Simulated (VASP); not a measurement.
# A VASP study of InAs (LDA): structure first, properties next, part 6 of 6

What structure does InAs take at this level, and what are its properties? The start is a cell from a database of measured crystal structures.

VASP 6.6.1, plane waves and PAW; the level of theory is named at each step.

Still holding for the runs below: Spin-orbit coupling is off here; with elements this heavy it splits and shifts levels by tenths of an eV or more.

So far, least gap on mesh and path (eV): step 12 (band structure (HSE06)) 0.633.

### 13. Band structure (TB-mBJ)

This step: TB-mBJ; plane waves and PAW (In_d, As) (VASP 6.6.1).

Levels along the symmetry lines show where the bands peak and cross; KPOINTS_OPT computes them in the converged potential. TB-mBJ is a local potential fitted to gaps: it costs far less than a hybrid but gives no energy.

Input file INCAR:

```
SYSTEM = InAs
PREC = Accurate
ENCUT = 400
EDIFF = 1E-06
NELM = 150
ISMEAR = 0
SIGMA = 0.05
LREAL = .FALSE.
ALGO = Normal
METAGGA = MBJ
LASPH = .TRUE.
NBANDS = 21
LORBIT = 11
LWAVE = .FALSE.
LCHARG = .FALSE.
KPAR = 2
```

Input file POSCAR:

```
InAs
1.0
    0.0000000000      3.0157287988      3.0157287988
    3.0157287988      0.0000000000      3.0157287988
    3.0157287988      3.0157287988      0.0000000000
In As
1 1
Direct
    0.0000000000      0.0000000000      0.0000000000
    0.2500000000      0.2500000000      0.2500000000
```

Input file KPOINTS:

```
Automatic mesh
0
Gamma
7 7 7
0 0 0
```

Input file KPOINTS_OPT:

```
Line mode
16
Line-mode
Reciprocal
  0.00000000   0.00000000   0.00000000 GAMMA
  0.50000000   0.00000000   0.50000000 X

  0.50000000   0.00000000   0.50000000 X
  0.50000000   0.25000000   0.75000000 W

  0.50000000   0.25000000   0.75000000 W
  0.37500000   0.37500000   0.75000000 K

  0.37500000   0.37500000   0.75000000 K
  0.00000000   0.00000000   0.00000000 GAMMA

  0.00000000   0.00000000   0.00000000 GAMMA
  0.50000000   0.50000000   0.50000000 L

  0.50000000   0.50000000   0.50000000 L
  0.62500000   0.25000000   0.62500000 U

  0.62500000   0.25000000   0.62500000 U
  0.50000000   0.25000000   0.75000000 W

  0.50000000   0.25000000   0.75000000 W
  0.50000000   0.50000000   0.50000000 L

  0.50000000   0.50000000   0.50000000 L
  0.37500000   0.37500000   0.75000000 K

  0.62500000   0.25000000   0.62500000 U
  0.50000000   0.00000000   0.50000000 X
```

The projector-augmented-wave data sets are In_d and As (LDA family, release 64).

The run is started by

```console
> mpirun -np 2 vasp_std
```

Output:

```text
[banner, memory and clock lines left out]
running    2 mpi-ranks, on    1 nodes
 distrk:  each k-point on    1 cores,    2 groups
 distr:  one band on    1 cores,    1 groups

 POSCAR found type information on POSCAR InAs
 POSCAR found :  2 types and       2 ions
 [... a notice as in an earlier step ...]

 LDA part: xc-table for (None), standard interpolation
 POSCAR, INCAR and KPOINTS ok, starting setup
 FFT: planning ... GRIDC
 FFT: planning ... GRID_SOFT
 FFT: planning ... GRID
 WAVECAR not read
 entering main loop
       N       E                     dE             d eps       ncg     rms          rms(c)
DAV:   1     0.235516947557E+02    0.23552E+02   -0.67151E+03   858   0.777E+02
DAV:   2    -0.918771545999E+02   -0.11543E+03   -0.10835E+03   895   0.236E+02
DAV:   3    -0.100933165710E+03   -0.90560E+01   -0.89763E+01  1025   0.652E+01
DAV:   4    -0.101176653074E+03   -0.24349E+00   -0.24331E+00  1043   0.103E+01
DAV:   5    -0.101190491447E+03   -0.13838E-01   -0.13837E-01  1323   0.212E+00    0.101E+01
DAV:   6    -0.100319711990E+03    0.87078E+00   -0.45026E+00  1101   0.377E+01    0.347E+00
DAV:   7    -0.998673046764E+02    0.45241E+00   -0.65143E-01  1129   0.742E+00    0.257E+00
DAV:   8    -0.996958499425E+02    0.17145E+00   -0.22551E-01   972   0.348E+00    0.123E+00
DAV:   9    -0.994425525947E+02    0.25330E+00   -0.29442E-02  1015   0.107E+00    0.437E-01
DAV:  10    -0.993366101281E+02    0.10594E+00   -0.14745E-02  1032   0.126E+00    0.332E-01
DAV:  11    -0.992121287811E+02    0.12448E+00   -0.65378E-03  1032   0.711E-01    0.155E-01
DAV:  12    -0.992551559118E+02   -0.43027E-01   -0.25731E-03  1270   0.375E-01    0.152E-01
DAV:  13    -0.992315033100E+02    0.23653E-01   -0.89917E-04  1109   0.323E-01    0.260E-02
DAV:  14    -0.992467882448E+02   -0.15285E-01   -0.16059E-04  1046   0.915E-02    0.785E-02
DAV:  15    -0.992192584149E+02    0.27530E-01   -0.16371E-04   953   0.952E-02    0.610E-02
DAV:  16    -0.992289392157E+02   -0.96808E-02   -0.74764E-05   960   0.681E-02    0.470E-03
DAV:  17    -0.992288794058E+02    0.59810E-04   -0.11126E-05   971   0.206E-02    0.740E-03
DAV:  18    -0.992273449299E+02    0.15345E-02   -0.14738E-06  1047   0.628E-03    0.113E-02
DAV:  19    -0.992287130077E+02   -0.13681E-02   -0.82197E-07   847   0.405E-03    0.997E-03
DAV:  20    -0.992307998770E+02   -0.20869E-02   -0.14684E-06   978   0.797E-03    0.713E-03
DAV:  21    -0.992310755416E+02   -0.27566E-03   -0.93913E-08   560   0.172E-03    0.722E-03
DAV:  22    -0.992314207739E+02   -0.34523E-03   -0.37588E-08   555   0.133E-03    0.624E-03
DAV:  23    -0.992322453090E+02   -0.82454E-03   -0.23955E-07   602   0.250E-03    0.757E-03
DAV:  24    -0.992321892153E+02    0.56094E-04   -0.86056E-08   550   0.246E-03    0.696E-03
DAV:  25    -0.992320937814E+02    0.95434E-04   -0.27416E-08   515   0.129E-03    0.658E-03
DAV:  26    -0.992320787199E+02    0.15061E-04   -0.24547E-08   510   0.102E-03    0.629E-03
DAV:  27    -0.992318220189E+02    0.25670E-03   -0.42653E-08   495   0.121E-03    0.542E-03
DAV:  28    -0.992315281367E+02    0.29388E-03   -0.51846E-08   495   0.113E-03    0.453E-03
DAV:  29    -0.992309176687E+02    0.61047E-03   -0.13800E-07   620   0.173E-03    0.275E-03
DAV:  30    -0.992305339825E+02    0.38369E-03   -0.13388E-07   500   0.174E-03    0.212E-03
DAV:  31    -0.992303546945E+02    0.17929E-03   -0.27654E-08   485   0.982E-04    0.187E-03
DAV:  32    -0.992302817591E+02    0.72935E-04   -0.83244E-09   480   0.560E-04    0.172E-03
DAV:  33    -0.992302465104E+02    0.35249E-04   -0.25857E-09   480   0.309E-04    0.161E-03
DAV:  34    -0.992301680263E+02    0.78484E-04   -0.29418E-09   480   0.253E-04    0.129E-03
DAV:  35    -0.992299037657E+02    0.26426E-03   -0.25484E-08   480   0.688E-04    0.694E-04
DAV:  36    -0.992297861186E+02    0.11765E-03   -0.14762E-08   480   0.651E-04    0.466E-04
DAV:  37    -0.992296265728E+02    0.15955E-03   -0.67776E-09   480   0.459E-04    0.290E-04
DAV:  38    -0.992296196783E+02    0.68945E-05   -0.41745E-09   480   0.409E-04    0.131E-04
DAV:  39    -0.992296161322E+02    0.35460E-05   -0.82551E-10   480   0.170E-04    0.160E-04
DAV:  40    -0.992296165706E+02   -0.43838E-06   -0.24529E-10   480   0.963E-05
   1 F= -.99229617E+02 E0= -.99229617E+02  d E =-.125024E-12
 Start KPOINTS_OPT (optional k-point list driver)
k-point batch [1-20\160]
       N       E                     dE             ncg
DAV:   1     0.627932303309E+03   -0.58310E+04      873
DAV:   2    -0.171490328088E+04   -0.23428E+04      898
DAV:   3    -0.192439928181E+04   -0.20950E+03     1010
DAV:   4    -0.193039907694E+04   -0.59998E+01     1084
DAV:   5    -0.193065323564E+04   -0.25416E+00     1243
DAV:   6    -0.193066286605E+04   -0.96304E-02     1193
DAV:   7    -0.193066315530E+04   -0.28925E-03     1322
DAV:   8    -0.193066315781E+04   -0.25009E-05      980
DAV:   9    -0.193066315789E+04   -0.84682E-07      743
[...]
k-point batch [141-160\160]
       N       E                     dE             ncg
DAV:   1     0.505813298988E+03   -0.10022E+05      860
DAV:   2    -0.182875252522E+04   -0.23346E+04      886
DAV:   3    -0.203881060076E+04   -0.21006E+03     1132
DAV:   4    -0.204429343068E+04   -0.54828E+01     1044
DAV:   5    -0.204455585917E+04   -0.26243E+00     1428
DAV:   6    -0.204455864339E+04   -0.27842E-02     1119
DAV:   7    -0.204455876097E+04   -0.11757E-03     1379
DAV:   8    -0.204455876160E+04   -0.63784E-06      970
```

Elapsed: 40 s, on 2 MPI ranks of Intel Xeon 6975P-C (Granite Rapids), shared host; peak memory 0.33 GiB; 69 s of CPU time.

From OUTCAR (step 13):

```text
   NELECT =      18.0000    total number of electrons

 E-fermi :   4.9585

 k-point     1 :       0.0000    0.0000    0.0000
  band No.  band energies     occupation
    ...
      5      -9.9521      2.00000
      6      -6.9094      2.00000
      7       4.7270      2.00000
      8       4.7270      2.00000
      9       4.7273      2.00000
     10       5.4897      0.00000
     11       9.0874      0.00000
     12       9.0874      0.00000
     13       9.0893      0.00000
     14      13.2357      0.00000
    ...

  Total      -62.4630830    -62.4630830    -62.4630830      0.0000000      0.0000000      0.0000000
  in kB    -1824.4297795  -1824.4297795  -1824.4297795      0.0000000      0.0000000      0.0000000
  external PRESSURE =   -1824.4297795 kB  Pullay stress =       0.0000000 kB

 POSITION                                       TOTAL-FORCE (eV/Angst)
 -----------------------------------------------------------------------------------
      0.00000      0.00000      0.00000        -0.000000     -0.000000     -0.000000
      1.50786      1.50786      1.50786         0.000000      0.000000      0.000000
 -----------------------------------------------------------------------------------
    total drift:                                0.000133      0.000133      0.000134

  FREE ENERGIE OF THE ION-ELECTRON SYSTEM (eV)
  ---------------------------------------------------
  free  energy   TOTEN  =       -99.2296165706 eV

  energy  without entropy=      -99.2296165706  energy(sigma->0) =      -99.22961657

[... 8 parts as in an earlier step ...]

[... 9 further parts left out ...]
```

This functional is a potential without an energy, so its energies, forces and stress mean nothing and are not read.

Numbers from this step:

* SCF cycles: 40
* bands: 21
* irreducible k-points: 20
* Fermi energy: 4.958 eV
* least gap on mesh and path: 0.7624 eV
* least direct gap on mesh and path: 0.7624 eV

The electronic bands at the labelled points (eV, zero at the valence-band top; v1 is the highest filled band, c1 the lowest empty one):

```tsv
point	v3	v2	v1	c1	c2	c3	c4
Γ	0.00	0.00	0.00	0.76	4.36	4.36	4.36
0.53 of the way	-3.55	-1.43	-1.43	2.74	3.39	6.92	6.92
X	-5.49	-2.19	-2.19	2.18	2.61	9.89	9.96
0.47 of the way	-5.42	-2.46	-2.42	2.94	3.32	8.07	8.34
W	-5.34	-2.77	-2.66	4.68	4.73	5.64	6.57
0.47 of the way	-5.34	-2.96	-2.25	3.54	4.79	6.51	7.20
K	-5.35	-3.06	-1.83	2.70	4.75	7.82	7.94
0.47 of the way	-3.94	-2.02	-0.62	3.05	5.15	5.35	5.60
Γ	0.00	0.00	0.00	0.76	4.36	4.36	4.36
0.47 of the way	-3.13	-0.48	-0.48	1.98	5.01	5.01	5.51
L	-5.42	-0.93	-0.93	1.69	5.08	5.08	7.65
0.47 of the way	-5.31	-2.23	-1.27	2.85	4.81	5.93	7.48
U	-5.35	-3.06	-1.83	2.70	4.75	7.82	7.94
0.47 of the way	-5.34	-2.98	-2.17	3.36	4.78	6.69	7.33
W	-5.34	-2.77	-2.66	4.68	4.73	5.64	6.57
0.47 of the way	-5.27	-2.61	-1.61	3.48	4.56	6.25	7.69
L	-5.42	-0.93	-0.93	1.69	5.08	5.08	7.65
0.47 of the way	-5.31	-2.23	-1.27	2.85	4.81	5.93	7.48
K	-5.35	-3.06	-1.83	2.70	4.75	7.82	7.94
jump to U	-5.35	-3.06	-1.83	2.70	4.75	7.82	7.94
0.47 of the way	-5.44	-2.60	-2.09	2.44	3.29	8.81	8.97
X	-5.49	-2.19	-2.19	2.18	2.61	9.89	9.96
```

Of the projections kept (In, As), the largest for each band there; the rest of the weight can lie on other orbitals:

```tsv
point	v3	v2	v1	c1	c2	c3	c4
Γ	As 0.77	As 0.77	As 0.77	In 0.53	In 0.83	In 0.83	In 0.83
X	In 0.71	As 0.63	As 0.63	In 0.68	In 0.63	As 0.82	In 0.56
W	In 0.72	As 0.63	As 0.58	As 0.56	As 0.68	In 0.71	In 0.70
K	In 0.71	As 0.59	As 0.64	In 0.65	As 0.56	In 0.54	In 0.54
Γ	As 0.77	As 0.77	As 0.77	In 0.53	In 0.83	In 0.83	In 0.83
L	In 0.62	As 0.69	As 0.69	In 0.63	In 0.72	In 0.72	As 0.68
```

The electronic bands as a text plot (rows in eV, shown from -5.5 to 6.8 only):

```
    6.5 |             ++   +                 +    +
    6.0 |   +        ++    ++         +     +    +  ++     +
    5.5 |                +++++++           +      ++  ++ ++ +
    5.0 | ++          +++    ++++    +++++++++++++++   +++++ +
    4.5 |+           ++       +++++++             +++++
    4.0 | +         +                            +  +         +
    3.4 |  ++++     +  +    +                   +    +
    2.9 |   ++ ++ ++    ++++ ++             ++++      +    +++ +
    2.4 |  +  +++++            +           +              +   +++
    1.9 | +                     +   +++++++            +++
    1.4 |                          +
    0.9 |+                       ++
    0.4 |
   -0.1 |**                   *******
   -0.6 |  *                 *  *  * ****
   -1.1 | * *              ** **         ****         ******
   -1.7 |  * **         ***     *   *      * ***     *    * **
   -2.2 |      *****   *     *              *   *  ****       ***
   -2.7 |   *       ***    **  *     *       *   ** *      ** **
   -3.2 |              ****   *               ***  *         *
   -3.7 |    *               *        *
   -4.2 |     *                        *
   -4.7 |      *           **
   -5.2 |       ***********             *************************
         Γ       X    W  K        Γ      L     U  W     L   K|U X
```

The gap moves by +0.13 eV against HSE06, which ran on another mesh.

### 14. Outcome

| Quantity | Value |
| --- | --- |
| relaxed volume | 27.43 Å³/atom |
| relaxed conventional cell a, b, c | 6.031, 6.031, 6.031 Å |
| space group after relaxing, within 0.02 Å | F-43m (No. 216) |
| band gap | none; the bands touch or overlap by little |
| DOS at the Fermi level | 2.5e-4 states/eV/cell |
| highest zone-centre mode | 214 cm⁻¹ |
| shallowest level of the frozen cores | As2 3d, 35.0 eV deep |
| band gap (LDA + SOC) | none; the bands touch or overlap by little |
| band gap (HSE06) | 0.633 eV, direct |
| band gap (TB-mBJ) | 0.762 eV, direct |

What this shows: With LDA, InAs relaxes to 27.43 Å³/atom in space group F-43m (held by the symmetry of the run) and has valence and conduction bands that touch or overlap by little (a semimetal, or a small gap that this level closes) (HSE06 opens 0.633 eV) (TB-mBJ opens 0.762 eV). Against the listed cell the volume lies -1.3 %. Zone-centre phonons (LDA): The highest mode in this list at Γ, 213.7 cm⁻¹, has its largest share on As (60 % of the kinetic energy). Band structure (LDA + SOC): Of the bands kept, 2 cross the Fermi level on this path (spinor bands, one electron each). Band structure (HSE06): The path shows a direct gap of 0.63 eV (valence top at Γ, conduction bottom at Γ). Band structure (TB-mBJ): On this path the gap is direct, 0.76 eV, with the valence top at Γ and the conduction bottom at Γ. The other levels ran on the cell relaxed with LDA, and without spin-orbit coupling unless named. LASPH was switched on together with spin-orbit coupling, so shifts put down to the coupling hold both changes. Modes at Γ alone can't show that the crystal is stable at other wave vectors, and the LO-TO splitting is not included. No search among competing phases was made, and a listed structure need not be the one stable at ambient conditions. All values are for a static lattice at zero temperature.

[Lines on the potential files, build, host, timing and source positions are cut from VASP's logs without a mark.]

[Logs are printed without paths, hosts, clocks, repeated set-up lines and the standing remarks that a program may print on its own settings, such as how far it seeks lower states.]

[Hosts, paths, dates, database ids (printed as entryN), source tags and the programs' standing remarks are cut or masked in the printed files.]

[A measured line is paired with the nearest computed mode of its activity, which favours agreement.]

[In band tables of VASP the shares of atoms and orbitals are scaled to a sum of 1 inside the atoms' spheres.]
